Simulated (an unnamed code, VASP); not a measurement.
# ZrV2 in two plane-wave programs

Aim: how closely do two programs agree when they are given the same cell, functional and k mesh? The two relaxations start from unlike cells of this crystal (the structure described is the unnamed code's start), so only their ends are compared.

Program: the unnamed code. Level of theory: plane waves, with VASP 6.6.1 beside it; PBE. Results are calculated unless marked as measured.

### Step 1. The structure

The structure is cubic, space group Fd-3m (No. 227). The conventional cell has a = 7.430 Å, b = 7.430 Å, c = 7.430 Å, α = 90.00°, β = 90.00°, γ = 90.00°. Nearest to Zr lie 12 V at 3.08 Å and 4 Zr at 3.22 Å. Nearest to V lie 6 V at 2.63 Å and 6 Zr at 3.08 Å. Farther neighbours are not listed.

### Step 2. The unnamed code: relaxation of cell and atoms, PBE

The unnamed code runs on its default PAW (the set named soft_2) files.

The relaxed volume is the usual yardstick between codes: in a stiff, nearly cubic crystal its relative difference is about their pressure difference at one cell divided by the bulk modulus.

input.yaml

```yaml
crystal:
  lattice:
    - [0.0, 3.715, 3.715]
    - [3.715, 0.0, 3.715]
    - [3.715, 3.715, 0.0]
  atoms:
    - { symbol: Zr, position: [0.0, 0.0, 0.0] }
    - { symbol: Zr, position: [0.25, 0.25, 0.25] }
    - { symbol: V, position: [0.625, 0.625, 0.625] }
    - { symbol: V, position: [0.125, 0.625, 0.625] }
    - { symbol: V, position: [0.625, 0.625, 0.125] }
    - { symbol: V, position: [0.625, 0.125, 0.625] }
kpoints:
  mp_grid: { grid: [8, 8, 8] }
hamiltonian:
  xc: pbe
scf:
  occupations: { method: gaussian, width: 0.1 }
output:
  forces: true
  stress: true
  eigenvalues: true
relax:
  adjacent_minimum: "off"
  f_tol: 0.005
  max_steps: 60
  cell: { stress_tol: 0.03 }
```

Started as:

```sh
$ dft run input.yaml --threads 8 --pin off --max-ram 16384MiB --backend cpu --events-out ev --progress --plain --runs-dir out
```

Numbers of over 12 decimals in the logs are rounded to 6 here.

The log of the run:

```text
Engine: dft, aarch64-unknown-linux-gnu
Pseudopotentials: kind: paw
Pseudopotential: Zr, paw, valence charge 12, recommended cutoff 420 eV (normal), Zr.paw
Pseudopotential: V, paw, valence charge 13, recommended cutoff 420 eV (normal), V.paw
Functional definition: PBE
  parameter kappa = 0.804
  parameter beta = 0.066725
  exchange = pbe_x(kappa = kappa, mu = beta*pi^2/3)
  correlation = pbe_c(beta = beta)
Crystal: 6 atoms, lattice volume = 102.543 Å³
Basis set: ecut = 420 eV, 1989 PW (Γ), exchange–correlation on 72×72×72 points (8 copies of the dense FFT grid, shifted against one another)
Bands: 46, of which v1, the nominal top of the filled ones, is band 38 counted from 1 (37 counted from 0)
Symmetry: 48 space group operations
Space group: Fd-3m (ITA 227), of the structure as read, at distance tolerance 4.7e-5 Å
k-points: 29 of 512
Non-local potential: Zr, projectors of the file, l = 0: 3, l = 1: 2, l = 2: 2, l = 3: 2
Non-local potential: V, projectors of the file, l = 0: 3, l = 1: 2, l = 2: 3, l = 3: 1
PAW form: soft (Blöchl's): semilocal exchange-correlation on the pseudo side does not see the compensation charge
PAW one-centre angular grid: Zr, 590 points (default); XC on 64 Gauss nodes
PAW one-centre angular grid: V, 590 points (default); XC on 64 Gauss nodes
Initial density: superposition of atomic densities (neutral atoms: chi_scale 0, normalization atom), corrected by the library's trained network
Initial wavefunctions: pseudopotential atomic-orbital guess
Functional: x = pbe(κ = 0.804, μ = 0.219515), c = pbe(β = 0.066725)
SCF iter   1: F=—  HF=-20017.027916 eV  |F-HF|=—  |Δ(HF+E_count)|=         —  Δρ=3.21e-3  dr2=4.69e-3  ethr=1.77e-3  ⟨swp⟩=5.4  Hψ=4600  notcnv=0
preconditioner: auto → Kerker (q_TF=auto, 2.595 Å⁻¹)  [metal: Δε(μ)=0.009 eV  Ē_g=2.613 eV  σ=0.100 eV  W_gap=0.05  n_scr=26 (ndim 8)  ℏωp=19.4 eV  f_vac=0.000  D(μ)=13.29/eV (n_scr^D=180)]
SCF iter   2: F=—  HF=-20017.032653 eV  |F-HF|=—  |Δ(HF+E_count)|=   4.74e-3  Δρ=1.68e-3  dr2=1.85e-3  ethr=6.17e-6  ⟨swp⟩=2.1  Hψ=1879  notcnv=0
SCF iter   3: F=—  HF=-20017.032574 eV  |F-HF|=—  |Δ(HF+E_count)|=   7.95e-5  Δρ=7.01e-4  dr2=3.52e-4  ethr=2.44e-6  ⟨swp⟩=1.1  Hψ=1294  notcnv=0
SCF iter   4: F=—  HF=-20017.032568 eV  |F-HF|=—  |Δ(HF+E_count)|=   5.87e-6  Δρ=1.41e-4  dr2=1.70e-5  ethr=4.64e-7  ⟨swp⟩=2.0  Hψ=1560  notcnv=0
SCF iter   5: F=—  HF=-20017.032572 eV  |F-HF|=—  |Δ(HF+E_count)|=   4.34e-6  Δρ=4.17e-5  dr2=1.30e-6  ethr=2.23e-8  ⟨swp⟩=2.0  Hψ=1668  notcnv=0
SCF iter   6: F=—  HF=-20017.032572 eV  |F-HF|=—  |Δ(HF+E_count)|=   4.50e-8  Δρ=1.36e-5  dr2=1.81e-7  ethr=1.71e-9  ⟨swp⟩=2.7  Hψ=2333  notcnv=0
SCF iter   7: F=-20017.032572 eV  HF=-20017.032572 eV  |F-HF|=1.86e-8  |Δ(HF+E_count)|=   1.99e-8  Δρ=4.68e-6  dr2=2.89e-8  ethr=1.32e-10  ⟨swp⟩=7.0  Hψ=4229  notcnv=0
SCF 1 converged in 7 iterations: F = -20017.032572 eV  dr2 = 2.89e-8
  greatest PAW one-centre occupation: 1.000 electrons in one spin orbital (limit 2), on the V atom at site 5 (counted from 0), in its partial waves of l = 0
relax step   1: F+E_penalty+E_count = -20017.03257208 eV  Δ(F+E_penalty+E_count) = +0.000e0 eV  max|allowed force component| = 5.011e-18 eV/Å  Δτ_max = 0.0000 Å  P = -4.102 GPa  Ω = 102.543 Å³  (7 SCF iters, dr2 threshold 1.00e-7 eV, accepted)
[...]
relax step   3: F+E_penalty+E_count = -20017.07482629 eV  Δ(F+E_penalty+E_count) = -1.774e-2 eV  max|allowed force component| = 1.455e-17 eV/Å  Δτ_max = 0.0000 Å  P = -0.125 GPa  Ω = 99.481 Å³  energy of the carried Pulay correction = +9.346e-4 eV  (6 SCF iters, dr2 threshold 6.00e-7 eV, accepted)
[...]
relax step   4: F+E_penalty+E_count = -20017.07488851 eV  Δ(F+E_penalty+E_count) = -6.222e-5 eV  max|allowed force component| = 1.764e-17 eV/Å  Δτ_max = 0.0000 Å  P = -0.001 GPa  Ω = 99.393 Å³  energy of the carried Pulay correction = +9.621e-4 eV  (6 SCF iters, dr2 threshold 3.90e-8 eV, accepted)
[...]
relax step   5: F+E_penalty+E_count = -20017.07393593 eV  Δ(F+E_penalty+E_count) = +9.526e-4 eV  max|allowed force component| = 2.130e-17 eV/Å  Δτ_max = 0.0000 Å  P = +0.002 GPa  Ω = 99.393 Å³  stress off target by 1.85e-3 GPa  SCF on the basis re-selected at this cell (its energy is not comparable with the rows above)  (6 SCF iters)
basis re-selected at this cell: Δ(F+E_penalty+E_count) = +9.526e-4 eV, ΔP = +0.003 GPa vs the last step (what re-selecting the basis moved, of the pressure what is left beyond the Pulay correction that the steps carried, after the strain that the cell walked since its last selection, with what the two solves' SCF thresholds leave and, on support functions, any second-order correction that the steps lacked; it is no m [...]
SCF converged after 6 iterations
Free energy (F): -20017.073936 eV
Harris-Foulkes:  -20017.073936 eV  (|F-HF|=7.28e-12)
Internal energy: -20017.012300 eV  (E = F + TS)
E sigma→0 (E₀):  -20017.043118 eV
Entropy (-TS):   -0.061636 eV (-10.273 meV/atom)
Fermi energy:    15.225929 eV
--- Per-component energies (eV) ---
  E_band       = -784.407117
  E_kinetic    = 2012.296500
  E_local      = -5332.705409  (includes V_loc(G=0)·N_el)
  E_nonlocal   = -19.085685
  E_hartree    = 2276.102460
  E_xc         = -844.963843
  E_vxc        = -1043.155809  (∫ρ·V_xc dr)
  E_paw        = -10360.172114  (= ΣΔE_a)
  E_vpaw       = -953.962706  (= ΣTr[D̂ρ^β])
  E_aug_tail   = 0.001114  (compensation charges beyond the density's cutoff)
  E_ewald      = -7748.485322
  E_smearing   = -0.061636  (= −TS)
  E_closure    = 0.000000  (closes the sum)
  Σ components = -20017.073936   (vs F -20017.073936, Δ=0.00e0)
--- Forces (eV/Å), atoms counted from 1 ---
  atom   1  Zr    -0.00000000     0.00000000     0.00000000
  atom   2  Zr     0.00000000    -0.00000000    -0.00000000
  atom   3  V      0.00000000    -0.00000000     0.00000000
  atom   4  V      0.00000000    -0.00000000    -0.00000000
  atom   5  V      0.00000000     0.00000000    -0.00000000
  atom   6  V      0.00000000     0.00000000    -0.00000000
  max |Σ_I F_I| component: 5.78e-18 eV/Å
--- Stress (GPa, compression-positive) ---
        0.001850       0.000000       0.000000
        0.000000       0.001850       0.000000
        0.000000       0.000000       0.001850
  P = ⅓ Tr σ = 0.0018 GPa (0.018 kbar)
--- Band table (eV; the first three rows and the last of 29) ---
  k-point 0: bands = [... 34 lower, 14.7191, 14.7191, 15.6255, 15.6255, 15.6255, 16.7393, 16.7393, 16.7393, ... 4 higher]
  k-point 1: bands = [... 34 lower, 14.8321, 14.8321, 15.4674, 15.5380, 15.5380, 16.7261, 16.7506, 16.7506, ... 4 higher]
  k-point 2: bands = [... 34 lower, 14.9451, 14.9451, 15.1076, 15.4323, 15.4323, 16.4315, 16.7867, 16.7867, ... 4 higher]
  k-point 28: bands = [... 34 lower, 14.6374, 14.6374, 15.2822, 15.2822, 15.3497, 15.3497, 15.7551, 15.7551, ... 4 higher]
--- Relaxed structure (4 steps of the walk, 4 accepted, 1 SCFs on fresh bases) ---
  F+E_penalty+E_count = -20017.07393593 eV   max|allowed force component| = 2.130e-17 eV/Å   (the final SCF, on the basis selected at the relaxed cell)
  cell:  # Å, volume = 99.3929 Å³
    - [0, 3.676561, 3.676561]
    - [3.676561, 0, 3.676561]
    - [3.676561, 3.676561, 0]
  atoms:
    - { symbol: Zr, position: [0, 0, 0] }
    - { symbol: Zr, position: [0.25, 0.25, 0.25] }
    - { symbol: V, position: [0.625, 0.625, 0.625] }
    - { symbol: V, position: [0.125, 0.625, 0.625] }
    - { symbol: V, position: [0.625, 0.625, 0.125] }
    - { symbol: V, position: [0.625, 0.125, 0.625] }
```

The job ended after 5.9 s (8 threads of Arm Neoverse V2, shared host; peak memory 0.64 GiB).

### Step 3. VASP: relaxation of cell and atoms, PBE

Its own start cell and the same functional, mesh and smearing now go to VASP, with its own data sets.

Lines of VASP's logs that name or quote its potential files are left out.

INCAR

```
SYSTEM = ZrV2
PREC = Accurate
ENCUT = 500
EDIFF = 1E-07
NELM = 120
ISMEAR = 0
SIGMA = 0.1
LREAL = .FALSE.
ALGO = Normal
GGA = PE
NBANDS = 47
LASPH = .TRUE.
LORBIT = 11
LWAVE = .FALSE.
LCHARG = .FALSE.
ISIF = 3
IBRION = 2
NSW = 80
EDIFFG = -0.005
GGA_COMPAT = .FALSE.
NELMIN = 4
KPAR = 2
```

POSCAR

```
ZrV2
1.0
    0.0000000000      3.6776403820      3.6776403820
    3.6776403820      0.0000000000      3.6776403820
    3.6776403820      3.6776403820      0.0000000000
Zr V
2 4
Direct
    0.0000000000      0.0000000000      0.0000000000
    0.2500000000      0.2500000000      0.2500000000
    0.6250000000      0.6250000000      0.6250000000
    0.1250000000      0.6250000000      0.6250000000
    0.6250000000      0.6250000000      0.1250000000
    0.6250000000      0.1250000000      0.6250000000
```

KPOINTS

```
Automatic mesh
0
Gamma
8 8 8
0 0 0
```

Potentials, in the order of the species: Zr_sv and V_sv (PBE family, release 64).

Started as:

```sh
$ mpirun -np 2 vasp_std
```

The log of the run:

```text
[banner, memory and clock lines left out]
running    2 mpi-ranks, on    1 nodes
 distrk:  each k-point on    1 cores,    2 groups
 distr:  one band on    1 cores,    1 groups

 POSCAR found type information on POSCAR ZrV
 POSCAR found :  2 types and       6 ions
 LDA part: xc-table for (Slater+PW92), standard interpolation
 POSCAR, INCAR and KPOINTS ok, starting setup
 FFT: planning ... GRIDC
 FFT: planning ... GRID_SOFT
 FFT: planning ... GRID
 WAVECAR not read
 entering main loop
       N       E                     dE             d eps       ncg     rms          rms(c)
DAV:   1     0.114950661385E+04    0.11495E+04   -0.43286E+04  2726   0.175E+03
DAV:   2     0.157542650344E+02   -0.11338E+04   -0.11140E+04  2868   0.586E+02
DAV:   3    -0.548428711643E+02   -0.70597E+02   -0.68090E+02  4332   0.145E+02
DAV:   4    -0.585542192616E+02   -0.37113E+01   -0.36608E+01  4044   0.247E+01
DAV:   5    -0.586915476696E+02   -0.13733E+00   -0.13725E+00  3994   0.421E+00    0.385E+01
DAV:   6    -0.586879939347E+02    0.35537E-02   -0.99527E+01  3482   0.442E+01    0.150E+01
DAV:   7    -0.532594951255E+02    0.54285E+01   -0.41549E+01  3553   0.260E+01    0.110E+01
DAV:   8    -0.527777618493E+02    0.48173E+00   -0.68615E+00  3680   0.107E+01    0.205E+00
DAV:   9    -0.527689825095E+02    0.87793E-02   -0.20655E-01  3461   0.194E+00    0.125E+00
DAV:  10    -0.527742616591E+02   -0.52791E-02   -0.41730E-02  3519   0.111E+00    0.380E-01
DAV:  11    -0.527721909338E+02    0.20707E-02   -0.63291E-03  3900   0.354E-01    0.102E-01
DAV:  12    -0.527720419025E+02    0.14903E-03   -0.72075E-04  3737   0.106E-01    0.425E-02
DAV:  13    -0.527720380484E+02    0.38541E-05   -0.45795E-05  3540   0.382E-02    0.316E-02
DAV:  14    -0.527720212599E+02    0.16789E-04   -0.52198E-05  3678   0.299E-02    0.878E-03
DAV:  15    -0.527720190647E+02    0.21952E-05   -0.46207E-06  3308   0.118E-02    0.169E-03
DAV:  16    -0.527720188007E+02    0.26398E-06   -0.22704E-07  2445   0.236E-03    0.683E-04
DAV:  17    -0.527720187687E+02    0.31980E-07   -0.29083E-08  1965   0.988E-04
   1 F= -.52772019E+02 E0= -.52741073E+02  d E =-.527720E+02
 curvature:   0.00 expect dE= 0.000E+00 dE for cont linesearch  0.000E+00
 trial: gam= 0.00000 g(F)=  0.403E-48 g(S)=  0.388E-04 ort = 0.000E+00 (trialstep = 0.100E+01)
 search vector abs. value=  0.388E-04
 bond charge predicted
       N       E                     dE             d eps       ncg     rms          rms(c)
DAV:   1    -0.527732625508E+02   -0.12438E-02   -0.26300E-02  3099   0.132E+00    0.385E-01
DAV:   2    -0.527741730654E+02   -0.91051E-03   -0.26281E-02  3565   0.755E-01    0.354E-01
DAV:   3    -0.527720465022E+02    0.21266E-02   -0.13551E-02  3536   0.413E-01    0.768E-02
DAV:   4    -0.527719996826E+02    0.46820E-04   -0.67527E-04  3800   0.119E-01    0.421E-02
DAV:   5    -0.527720063669E+02   -0.66843E-05   -0.24494E-05  3782   0.203E-02    0.235E-02
DAV:   6    -0.527720133889E+02   -0.70220E-05   -0.15447E-05  3646   0.132E-02    0.492E-03
DAV:   7    -0.527720135219E+02   -0.13306E-06   -0.53105E-07  2830   0.353E-03    0.211E-03
DAV:   8    -0.527720137177E+02   -0.19573E-06   -0.14602E-07  2054   0.202E-03    0.713E-04
DAV:   9    -0.527720137204E+02   -0.26976E-08   -0.38882E-08  1951   0.126E-03
   2 F= -.52772014E+02 E0= -.52741135E+02  d E =0.504836E-05
 trial-energy change:    0.000005  1 .order    0.000004   -0.000039    0.000046
 step:   0.4337(harm=  0.4557)  dis= 0.00000  next Energy=   -52.772027 (dE=-0.832E-05)
 bond charge predicted
       N       E                     dE             d eps       ncg     rms          rms(c)
DAV:   1    -0.527724288214E+02   -0.41510E-03   -0.84446E-03  2994   0.746E-01    0.218E-01
DAV:   2    -0.527727270818E+02   -0.29826E-03   -0.84529E-03  3550   0.428E-01    0.201E-01
DAV:   3    -0.527720436942E+02    0.68339E-03   -0.43848E-03  3544   0.235E-01    0.433E-02
DAV:   4    -0.527720277664E+02    0.15928E-04   -0.21624E-04  3780   0.674E-02    0.239E-02
DAV:   5    -0.527720276653E+02    0.10115E-06   -0.78348E-06  3788   0.115E-02    0.133E-02
DAV:   6    -0.527720268000E+02    0.86527E-06   -0.48938E-06  3548   0.743E-03    0.274E-03
DAV:   7    -0.527720267045E+02    0.95532E-07   -0.14501E-07  2300   0.198E-03
   3 F= -.52772027E+02 E0= -.52741110E+02  d E =-.793575E-05
 curvature:  -0.23 expect dE=-0.333E-07 dE for cont linesearch -0.333E-07
 trial: gam= 0.00000 g(F)=  0.421E-46 g(S)=  0.146E-06 ort =-0.238E-05 (trialstep = 0.887E+00)
 search vector abs. value=  0.146E-06
 reached required accuracy - stopping structural energy minimisation
```

(Continued in part 2 of 2.)

[Lines on the potential files, build, host, timing and source positions are cut from VASP's logs without a mark.]

[Logs are printed without paths, hosts, clocks, repeated set-up lines and the standing remarks that a program may print on its own settings, such as how far it seeks lower states.]

[Hosts, paths, dates, database ids (printed as entryN), source tags and the programs' standing remarks are cut or masked in the printed files.]

[VASP runs that did not converge can be left out without a line of their own.]
